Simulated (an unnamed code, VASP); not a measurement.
## Cross-check of NbH2 between VASP and the unnamed code

One calculation is typed for both programs; each brings its own data sets. How far apart do they land? The cell is taken from a series of runs on this material, whose earlier steps may have relaxed, scaled, displaced or heated it; both programs get it as it stands.

Calculated with the unnamed code; plane waves, with VASP 6.6.1 beside it; PBEsol.

## (1) Starting point

The structure is cubic, space group Fm-3m (No. 225). The conventional cell has a = 4.518 Å, b = 4.518 Å, c = 4.518 Å, α = 90.00°, β = 90.00°, γ = 90.00°. Nearest to Nb lie 8 H at 1.96 Å. H has 4 Nb at 1.96 Å nearest. Farther neighbours are not listed.

Structure file:

```cif
data_structure
_symmetry_space_group_name_H-M 'Fm-3m'
_symmetry_Int_Tables_number 225
_cell_length_a 4.5181
_cell_length_b 4.5181
_cell_length_c 4.5181
_cell_angle_alpha 90.000
_cell_angle_beta 90.000
_cell_angle_gamma 90.000
_cell_volume 92.23
loop_
_atom_site_label
_atom_site_type_symbol
_atom_site_symmetry_multiplicity
_atom_site_Wyckoff_symbol
_atom_site_fract_x
_atom_site_fract_y
_atom_site_fract_z
_atom_site_occupancy
Nb1 Nb 4 a 0.00000 0.00000 0.00000 1
H1 H 8 c 0.25000 0.75000 0.75000 1
```

## (2) the unnamed code: relaxation of cell and atoms, PBEsol

The unnamed code runs on its default PAW (the set named soft_2) files.

The relaxed volume is the usual yardstick between codes: in a stiff, nearly cubic crystal its relative difference is about their pressure difference at one cell divided by the bulk modulus.

The input, input.yaml:

```yaml
crystal:
  lattice:
    - [0.0, 2.2590380911, 2.2590380911]
    - [2.2590380911, 0.0, 2.2590380911]
    - [2.2590380911, 2.2590380911, 0.0]
  atoms:
    - { symbol: Nb, position: [0.0, 0.0, 0.0] }
    - { symbol: H, position: [0.25, 0.25, 0.25] }
    - { symbol: H, position: [0.75, 0.75, 0.75] }
kpoints:
  mp_grid: { grid: [16, 16, 16] }
hamiltonian:
  xc: pbesol
scf:
  occupations: { method: methfessel_paxton, width: 0.15 }
output:
  forces: true
  stress: true
  eigenvalues: true
relax:
  adjacent_minimum: "off"
  f_tol: 0.001
  max_steps: 60
  cell: { stress_tol: 0.01 }
```

Started as:

```console
$ dft run input.yaml --threads 4 --pin off --max-ram 7168MiB --backend cpu --events-out ev --progress --plain --runs-dir out
```

Numbers of over 12 decimals in the logs are rounded to 6 here.

What it wrote:

```text
Engine: dft, aarch64-unknown-linux-gnu
Pseudopotentials: kind: paw
Pseudopotential: Nb, paw, valence charge 13, recommended cutoff 420 eV (normal), Nb.paw
Pseudopotential: H, paw, valence charge 1, recommended cutoff 420 eV (normal), H.paw
Functional definition: PBEsol
  exchange = pbesol_x
  correlation = pbesol_c
Crystal: 3 atoms, lattice volume = 23.057 Å³
Basis set: ecut = 420 eV, 459 PW (Γ), exchange–correlation on 48×48×48 points (8 copies of the dense FFT grid, shifted against one another)
Bands: 12, of which v1, the nominal top of the filled ones, is band 8 counted from 1 (7 counted from 0)
Symmetry: 48 space group operations
Space group: Fm-3m (ITA 225), of the structure as read, at distance tolerance 2.8e-5 Å
k-points: 145 of 4096
Non-local potential: Nb, projectors of the file, l = 0: 3, l = 1: 2, l = 2: 2, l = 3: 1
Non-local potential: H, projectors of the file, l = 0: 2, l = 1: 1
PAW form: soft (Blöchl's): semilocal exchange-correlation on the pseudo side does not see the compensation charge
PAW frozen core: Nb, regenerated for the run's functional, and the local potential with it (the file was generated under x = pbe(κ = 0.804, μ = 0.219515), c = pbe(β = 0.066725))
PAW one-centre angular grid: Nb, 590 points (default); XC on 64 Gauss nodes
PAW one-centre angular grid: H, 110 points (default); XC on 64 Gauss nodes
Initial density: superposition of atomic densities (neutral atoms: chi_scale 0, normalization atom), corrected by the library's trained network
Initial wavefunctions: pseudopotential atomic-orbital guess
Functional: x = pbesol(κ = 0.804, μ = 0.123457), c = pbesol(β = 0.046)
SCF iter   1: F=—  HF=-4527.705310 eV  |F-HF|=—  |Δ(HF+E_count)|=         —  Δρ=7.78e-3  dr2=8.56e-3  ethr=1.77e-3  ⟨swp⟩=5.0  Hψ=9278  notcnv=0
preconditioner: auto → none  [metal: Δε(μ)=0.025 eV  Ē_g=8.958 eV  σ=0.150 eV  W_gap=0.14  n_scr=8 (ndim 8)  ℏωp=20.5 eV  f_vac=0.000  D(μ)=0.84/eV (n_scr^D=8)  sad-step TF]
SCF iter   2: F=—  HF=-4527.703542 eV  |F-HF|=—  |Δ(HF+E_count)|=   1.77e-3  S|Δr|=    0.00e0  Δρ=4.20e-3  dr2=2.65e-3  ethr=5.71e-5  ⟨swp⟩=1.0  Hψ=2900  notcnv=0
SCF iter   3: F=—  HF=-4527.702761 eV  |F-HF|=—  |Δ(HF+E_count)|=   7.82e-4  S|Δr|=    0.00e0  Δρ=2.50e-4  dr2=1.01e-5  ethr=1.76e-5  ⟨swp⟩=2.0  Hψ=1940  notcnv=0
SCF iter   4: F=—  HF=-4527.702759 eV  |F-HF|=—  |Δ(HF+E_count)|=   1.07e-6  S|Δr|=    0.00e0  Δρ=1.16e-4  dr2=1.89e-6  ethr=6.73e-8  ⟨swp⟩=2.2  Hψ=2641  notcnv=0
SCF iter   5: F=-4527.702759 eV  HF=-4527.702759 eV  |F-HF|=6.54e-9  |Δ(HF+E_count)|=   2.66e-7  S|Δr|=    0.00e0  Δρ=2.66e-5  dr2=5.04e-8  ethr=6.67e-10  ⟨swp⟩=3.7  Hψ=7620  notcnv=0
SCF 1 converged in 5 iterations: F = -4527.702759 eV  dr2 = 5.04e-8
  greatest PAW one-centre occupation: 0.997 electrons in one spin orbital (limit 2), on the Nb atom at site 0 (counted from 0), in its partial waves of l = 0
relax step   1: F+E_penalty+E_count = -4527.70275918 eV  Δ(F+E_penalty+E_count) = +0.000e0 eV  max|allowed force component| = 1.060e-18 eV/Å  Δτ_max = 0.0000 Å  P = -0.036 GPa  Ω = 23.057 Å³  (5 SCF iters, dr2 threshold 1.00e-7 eV, accepted)
[...]
relax step   2: F+E_penalty+E_count = -4527.70277128 eV  Δ(F+E_penalty+E_count) = -1.210e-5 eV  max|allowed force component| = 1.446e-18 eV/Å  Δτ_max = 0.0000 Å  P = +0.049 GPa  Ω = 23.047 Å³  energy of the carried Pulay correction = +1.251e-5 eV  (4 SCF iters, dr2 threshold 3.31e-9 eV, rejected (line search))
[...]
relax step   3: F+E_penalty+E_count = -4527.70276498 eV  Δ(F+E_penalty+E_count) = -5.804e-6 eV  max|allowed force component| = 1.831e-18 eV/Å  Δτ_max = 0.0000 Å  P = +0.000 GPa  Ω = 23.053 Å³  energy of the carried Pulay correction = +5.308e-6 eV  (5 SCF iters, accepted)
[...]
relax step   4: F+E_penalty+E_count = -4527.70276498 eV  Δ(F+E_penalty+E_count) = +0.000e0 eV  max|allowed force component| = 1.819e-18 eV/Å  Δτ_max = 0.0000 Å  P = -0.000 GPa  Ω = 23.053 Å³  stress off target by 1.22e-4 GPa  SCF on the basis re-selected at this cell (its energy is not comparable with the rows above)  (5 SCF iters)
basis re-selected at this cell: Δ(F+E_penalty+E_count) = +0.000e0 eV, ΔP = -0.000 GPa vs the last step (what re-selecting the basis moved, of the pressure what is left beyond the Pulay correction that the steps carried, after the strain that the cell walked since its last selection, with what the two solves' SCF thresholds leave and, on support functions, any second-order correction that the steps lacked; it is no me [...]
SCF converged after 5 iterations
Stability not checked: this state was not tested for a lower state beside it, because cold or Methfessel-Paxton smearing, or corrected tetrahedra, fill the levels in a way that the test cannot read (fill_not_monotonic; see scf.lower_state_search)
Free energy (F): -4527.702765 eV
Harris-Foulkes:  -4527.702765 eV  (|F-HF|=9.09e-13)
Internal energy: -4527.703753 eV  (E = F + TS)
E sigma→0 (E₀):  -4527.703012 eV
Entropy (-TS):   0.000988 eV (0.329 meV/atom)
Fermi energy:    15.574170 eV
--- Per-component energies (eV) ---
  E_band       = -97.796288
  E_kinetic    = 424.342356
  E_local      = -790.367267  (includes V_loc(G=0)·N_el)
  E_nonlocal   = 124.086094
  E_hartree    = 245.665254
  E_xc         = -193.550095
  E_vxc        = -237.453313  (∫ρ·V_xc dr)
  E_paw        = -3018.688911  (= ΣΔE_a)
  E_vpaw       = -109.732173  (= ΣTr[D̂ρ^β])
  E_aug_tail   = -0.002497  (compensation charges beyond the density's cutoff)
  E_ewald      = -1319.377396
  E_core_change = 0.188709  (= ΣΔE_core)
  E_smearing   = 0.000988  (= −TS)
  E_closure    = 0.000000  (closes the sum)
  Σ components = -4527.702765   (vs F -4527.702765, Δ=0.00e0)
--- Forces (eV/Å), atoms counted from 1 ---
  atom   1  Nb    -0.00000000    -0.00000000     0.00000000
  atom   2  H     -0.00000000    -0.00000000    -0.00000000
  atom   3  H      0.00000000     0.00000000     0.00000000
  max |Σ_I F_I| component: 1.16e-18 eV/Å
--- Stress (GPa, compression-positive) ---
       -0.000122      -0.000000      -0.000000
       -0.000000      -0.000122      -0.000000
       -0.000000      -0.000000      -0.000122
  P = ⅓ Tr σ = -0.0001 GPa (-0.001 kbar)
--- Band table (eV; the first three rows and the last of 145) ---
  k-point 0: bands = [... 4 lower, 4.7214, 14.1428, 14.1428, 14.1428, 14.4459, 16.8761, 16.8761, 28.0240]
  k-point 1: bands = [... 4 lower, 4.8331, 13.0242, 14.2001, 14.2001, 15.7013, 16.8261, 16.8261, 26.9141]
  k-point 2: bands = [... 4 lower, 5.1529, 11.9405, 14.3496, 14.3496, 16.7171, 16.7171, 17.1773, 25.6522]
  k-point 144: bands = [... 4 lower, 9.0647, 9.0647, 12.2648, 15.8881, 18.5701, 20.6182, 20.6182, 22.2522]
--- Relaxed structure (3 steps of the walk, 2 accepted, 1 SCFs on fresh bases) ---
  F+E_penalty+E_count = -4527.70276498 eV   max|allowed force component| = 1.819e-18 eV/Å   (the final SCF, on the basis selected at the relaxed cell)
  cell:  # Å, volume = 23.0525 Å³
    - [0.0, 2.258896, 2.258896]
    - [2.258896, 0, 2.258896]
    - [2.258896, 2.258896, 0]
  atoms:
    - { symbol: Nb, position: [0, 0, 0] }
    - { symbol: H, position: [0.25, 0.25, 0.25] }
    - { symbol: H, position: [0.75, 0.75, 0.75] }
```

Wall time 2.3 s (4 threads of Arm Neoverse V2, shared host).

The column dr2 measures how far the density is from self-consistency, as an energy; F and HF (Harris–Foulkes) agree once it is small.

## (3) VASP: relaxation of cell and atoms, PBEsol

The same cell, functional, mesh and smearing now go to VASP, with its own data sets.

Lines of VASP's logs that name or quote its potential files are left out.

The input, INCAR:

```
SYSTEM = NbH2
PREC = Accurate
ENCUT = 500
EDIFF = 1E-07
NELM = 120
ISMEAR = 1
SIGMA = 0.15
LREAL = .FALSE.
ALGO = Normal
GGA = PS
NBANDS = 13
LASPH = .TRUE.
LORBIT = 11
LWAVE = .FALSE.
LCHARG = .FALSE.
ISIF = 3
IBRION = 2
NSW = 80
EDIFFG = -0.005
GGA_COMPAT = .FALSE.
NELMIN = 4
KPAR = 2
```

The input, POSCAR:

```
NbH2
1.0
    0.0000000000      2.2590380000      2.2590380000
    2.2590380000      0.0000000000      2.2590380000
    2.2590380000      2.2590380000      0.0000000000
Nb H
1 2
Direct
    0.0000000000      0.0000000000      0.0000000000
    0.2500000000      0.2500000000      0.2500000000
    0.7500000000      0.7500000000      0.7500000000
```

The input, KPOINTS:

```
Automatic mesh
0
Gamma
16 16 16
0 0 0
```

The projector-augmented-wave data sets are Nb_sv and H (PBE family, release 64).

Started as:

```console
$ mpirun -np 2 vasp_std
```

What it wrote:

```text
[banner, memory and clock lines left out]
running    2 mpi-ranks, on    1 nodes
 distrk:  each k-point on    1 cores,    2 groups
 distr:  one band on    1 cores,    1 groups

 POSCAR found type information on POSCAR NbH
 POSCAR found :  2 types and       3 ions
|                                                                             |
|               ----> ADVICE to this user running VASP <----                  |
|                                                                             |
|     You enforced a specific xc type in the INCAR file but a different       |
|     [... a line on the potential file left out ...]
|     I HOPE YOU KNOW WHAT YOU ARE DOING!                                     |
|                                                                             |

 LDA part: xc-table for (Slater+PW92), standard interpolation
 POSCAR, INCAR and KPOINTS ok, starting setup
 FFT: planning ... GRIDC
 FFT: planning ... GRID_SOFT
 FFT: planning ... GRID
 WAVECAR not read
 entering main loop
       N       E                     dE             d eps       ncg     rms          rms(c)
DAV:   1     0.118898486538E+03    0.11890E+03   -0.78440E+03  3778   0.110E+03
DAV:   2    -0.147065807745E+02   -0.13361E+03   -0.12690E+03  4355   0.395E+02
DAV:   3    -0.196203519275E+02   -0.49138E+01   -0.46231E+01  5663   0.651E+01
DAV:   4    -0.198895318906E+02   -0.26918E+00   -0.26810E+00  5130   0.144E+01
DAV:   5    -0.198963089364E+02   -0.67770E-02   -0.67746E-02  5590   0.212E+00    0.972E+00
DAV:   6    -0.186512903382E+02    0.12450E+01   -0.16637E+00  6110   0.148E+01    0.305E+00
DAV:   7    -0.185035164480E+02    0.14777E+00   -0.39812E-01  6331   0.623E+00    0.810E-01
DAV:   8    -0.185013299807E+02    0.21865E-02   -0.28600E-02  5287   0.219E+00    0.311E-01
DAV:   9    -0.185014690224E+02   -0.13904E-03   -0.31831E-03  6548   0.578E-01    0.760E-02
DAV:  10    -0.185013719483E+02    0.97074E-04   -0.24440E-04  4460   0.150E-01    0.117E-02
DAV:  11    -0.185013713115E+02    0.63673E-06   -0.14542E-05  5309   0.384E-02    0.412E-03
DAV:  12    -0.185013703176E+02    0.99393E-06   -0.91966E-07  5576   0.116E-02    0.182E-03
DAV:  13    -0.185013700852E+02    0.23245E-06   -0.80228E-08  3049   0.471E-03    0.557E-04
DAV:  14    -0.185013700806E+02    0.45241E-08   -0.15473E-08  2570   0.176E-03
   1 F= -.18501370E+02 E0= -.18501700E+02  d E =-.185014E+02
 curvature:   0.00 expect dE= 0.000E+00 dE for cont linesearch  0.000E+00
 trial: gam= 0.00000 g(F)=  0.518E-49 g(S)=  0.306E-03 ort = 0.000E+00 (trialstep = 0.100E+01)
 search vector abs. value=  0.306E-03
 bond charge predicted
       N       E                     dE             d eps       ncg     rms          rms(c)
DAV:   1    -0.185033576644E+02   -0.19876E-02   -0.55019E-02  4779   0.345E+00    0.339E-01
DAV:   2    -0.185016985270E+02    0.16591E-02   -0.54048E-03  5109   0.100E+00    0.120E-01
DAV:   3    -0.185014153167E+02    0.28321E-03   -0.16761E-03  7135   0.438E-01    0.669E-02
DAV:   4    -0.185014412786E+02   -0.25962E-04   -0.58453E-05  5836   0.917E-02    0.263E-02
DAV:   5    -0.185014684620E+02   -0.27183E-04   -0.71633E-05  5824   0.643E-02    0.154E-02
DAV:   6    -0.185014715881E+02   -0.31261E-05   -0.37580E-06  4404   0.252E-02    0.252E-03
DAV:   7    -0.185014715942E+02   -0.60595E-08   -0.31899E-07  5119   0.617E-03
   2 F= -.18501472E+02 E0= -.18501802E+02  d E =-.101514E-03
 trial-energy change:   -0.000102  1 .order   -0.000100   -0.000306    0.000106
 step:   0.7471(harm=  0.7431)  dis= 0.00000  next Energy=   -18.501485 (dE=-0.115E-03)
 bond charge predicted
       N       E                     dE             d eps       ncg     rms          rms(c)
DAV:   1    -0.185016057739E+02   -0.13419E-03   -0.35193E-03  4759   0.873E-01    0.855E-02
DAV:   2    -0.185015018795E+02    0.10389E-03   -0.34586E-04  5111   0.253E-01    0.303E-02
DAV:   3    -0.185014839253E+02    0.17954E-04   -0.10725E-04  7144   0.110E-01    0.168E-02
DAV:   4    -0.185014843391E+02   -0.41385E-06   -0.37060E-06  5850   0.231E-02    0.667E-03
DAV:   5    -0.185014849840E+02   -0.64488E-06   -0.45900E-06  5804   0.162E-02    0.389E-03
DAV:   6    -0.185014846523E+02    0.33173E-06   -0.24877E-07  4331   0.645E-03    0.630E-04
DAV:   7    -0.185014846340E+02    0.18268E-07   -0.16241E-08  2633   0.155E-03
   3 F= -.18501485E+02 E0= -.18501815E+02  d E =-.114553E-03
 curvature:  -0.37 expect dE=-0.237E-08 dE for cont linesearch -0.237E-08
 trial: gam= 0.00000 g(F)=  0.469E-49 g(S)=  0.639E-08 ort =-0.140E-05 (trialstep = 0.949E+00)
 search vector abs. value=  0.649E-08
 reached required accuracy - stopping structural energy minimisation
```

Parts of OUTCAR (step 3):

```text
ion  position               nearest neighbor table
   1  0.000  0.000  0.000-   3 1.96   3 1.96   3 1.96   2 1.96   2 1.96   2 1.96   3 1.96   2 1.96

  LATTYP: Found a face centered cubic cell.
 ALAT       =     4.5180760000

 Subroutine GETGRP returns: Found 48 space group operations
 (whereof 48 operations were pure point group operations)

The static configuration has the point symmetry O_h .

 Found    145 irreducible k-points:

   k-points           NKPTS =    145   k-points in BZ     NKDIM =    145   number of bands    NBANDS=     13

   dimension x,y,z NGX =    24 NGY =   24 NGZ =   24
   dimension x,y,z NGXF=    48 NGYF=   48 NGZF=   48

   ENCUT  =  500.0 eV  36.75 Ry    6.06 a.u.   5.82  5.82  5.82*2*pi/ulx,y,z

   NELECT =      15.0000    total number of electrons

 k-points in reciprocal lattice and weights: Automatic mesh
   0.00000000  0.00000000  0.00000000       0.000
   0.06250000  0.00000000  0.00000000       0.002
   0.12500000  0.00000000  0.00000000       0.002
   0.18750000  0.00000000  0.00000000       0.002
   0.25000000  0.00000000  0.00000000       0.002
   0.31250000  0.00000000  0.00000000       0.002
   0.37500000  0.00000000  0.00000000       0.002
   0.43750000  0.00000000  0.00000000       0.002
   0.50000000  0.00000000  0.00000000       0.001
[...]
-0.31250000  0.50000000  0.18750000       0.003
  -0.25000000  0.50000000  0.25000000       0.001

 average (electrostatic) potential at core
       1 -78.5318       2 -27.4651       3 -27.4651

 E-fermi :  10.2723

 k-point     1 :       0.0000    0.0000    0.0000
  band No.  band energies     occupation
    ...
      5      -0.6068      2.00000
      6       8.8363      2.00000
      7       8.8363      2.00000
      8       8.8363      2.00000
      9       9.1390      2.00000
     10      11.5807     -0.00000
     11      11.5807     -0.00000
     12      22.7482      0.00000
     13      23.7098      0.00000

 k-point     2 :       0.0625    0.0000    0.0000
  band No.  band energies     occupation
    ...
      4     -20.7939      2.00000
      5      -0.4948      2.00000
      6       7.7141      2.00000
      7       8.8938      2.00000
      8       8.8938      2.00000
      9      10.3994     -0.00233
     10      11.5303     -0.00000
     11      11.5303     -0.00000
     12      21.6463      0.00000
     13      23.9326      0.00000

 k-point     3 :       0.1250    0.0000    0.0000
  band No.  band energies     occupation
    ...
      4     -20.8045      2.00000
      5      -0.1739      2.00000
      6       6.6287      2.00000
      7       9.0438      2.00000
      8       9.0438      2.00000
      9      11.4206     -0.00000
     10      11.4206     -0.00000
     11      11.8805     -0.00000
     12      20.3810      0.00000
     13      24.5721      0.00000

  Total        0.0003639      0.0003639      0.0003639      0.0000000      0.0000000      0.0000000
  in kB        0.0253574      0.0253574      0.0253574      0.0000000      0.0000000      0.0000000
  external PRESSURE =       0.0253574 kB  Pullay stress =       0.0000000 kB

  energy-cutoff  :      500.00
  volume of cell :       22.99
      direct lattice vectors                 reciprocal lattice vectors
     0.000000000  2.256876916  2.256876916    -0.221545090  0.221545090  0.221545090
     2.256876916  0.000000000  2.256876916     0.221545090 -0.221545090  0.221545090
     2.256876916  2.256876916  0.000000000     0.221545090  0.221545090 -0.221545090

 POSITION                                       TOTAL-FORCE (eV/Angst)
 -----------------------------------------------------------------------------------
      0.00000      0.00000      0.00000        -0.000000     -0.000000      0.000000
      1.12844      1.12844      1.12844        -0.000000     -0.000000     -0.000000
      3.38532      3.38532      3.38532         0.000000      0.000000      0.000000
 -----------------------------------------------------------------------------------
    total drift:                               -0.000000      0.000000      0.000000

  FREE ENERGIE OF THE ION-ELECTRON SYSTEM (eV)
  ---------------------------------------------------
  free  energy   TOTEN  =       -18.5014846340 eV

  energy  without entropy=      -18.5024747890  energy(sigma->0) =      -18.50181469

 reached required accuracy - stopping structural energy minimisation

 total charge
# of ion       s       p       d       tot
------------------------------------------
    1        2.138   6.025   2.549  10.712
    2        0.569   0.029   0.000   0.598
    3        0.569   0.029   0.000   0.598
--------------------------------------------------
tot          3.277   6.082   2.549  11.908

[... 3 further parts left out ...]
```

The run keeps the 48 symmetry operations of its start, so it cannot find a distortion of lower symmetry.

## (4) Differences

Known differences besides the potentials themselves: the cutoff is 420 eV in the unnamed code and 500 eV in VASP; the unnamed code makes its cores anew for this functional, VASP keeps those of its PBE data sets; the unnamed code adds a Pulay correction to the stress that steers its cell, VASP none. Total energies have different zeros and are not compared.

The two programs side by side:

```
                                         quantity  unnamed  VASP  difference
                                      volume (Å³)   23.05  22.99     +0.27 %
edge a after relaxation, in the typed setting (Å)   3.195  3.192     +0.09 %
```

## (5) Results

```json
{
 "difference in volume (relaxation of cell and atoms, PBEsol)": "0.27 %"
}
```

**Reading.** The difference in volume is 0.27 % (relaxation of cell and atoms, PBEsol), within the 1.2 % picked in this series as the mark of a large difference, as far as the stopping tolerances let one tell. 1 further pair of this series is not shown here. Such differences can come from data sets, numerical settings and the points named under the comparisons, not from the functional's error against experiment.

[Lines on the potential files, build, host, timing and source positions are cut from VASP's logs without a mark.]

[Logs are printed without paths, hosts, clocks, repeated set-up lines and the standing remarks that a program may print on its own settings, such as how far it seeks lower states.]

[Hosts, paths, dates, database ids (printed as entryN), source tags and the programs' standing remarks are cut or masked in the printed files.]

[VASP runs that did not converge can be left out without a line of their own.]
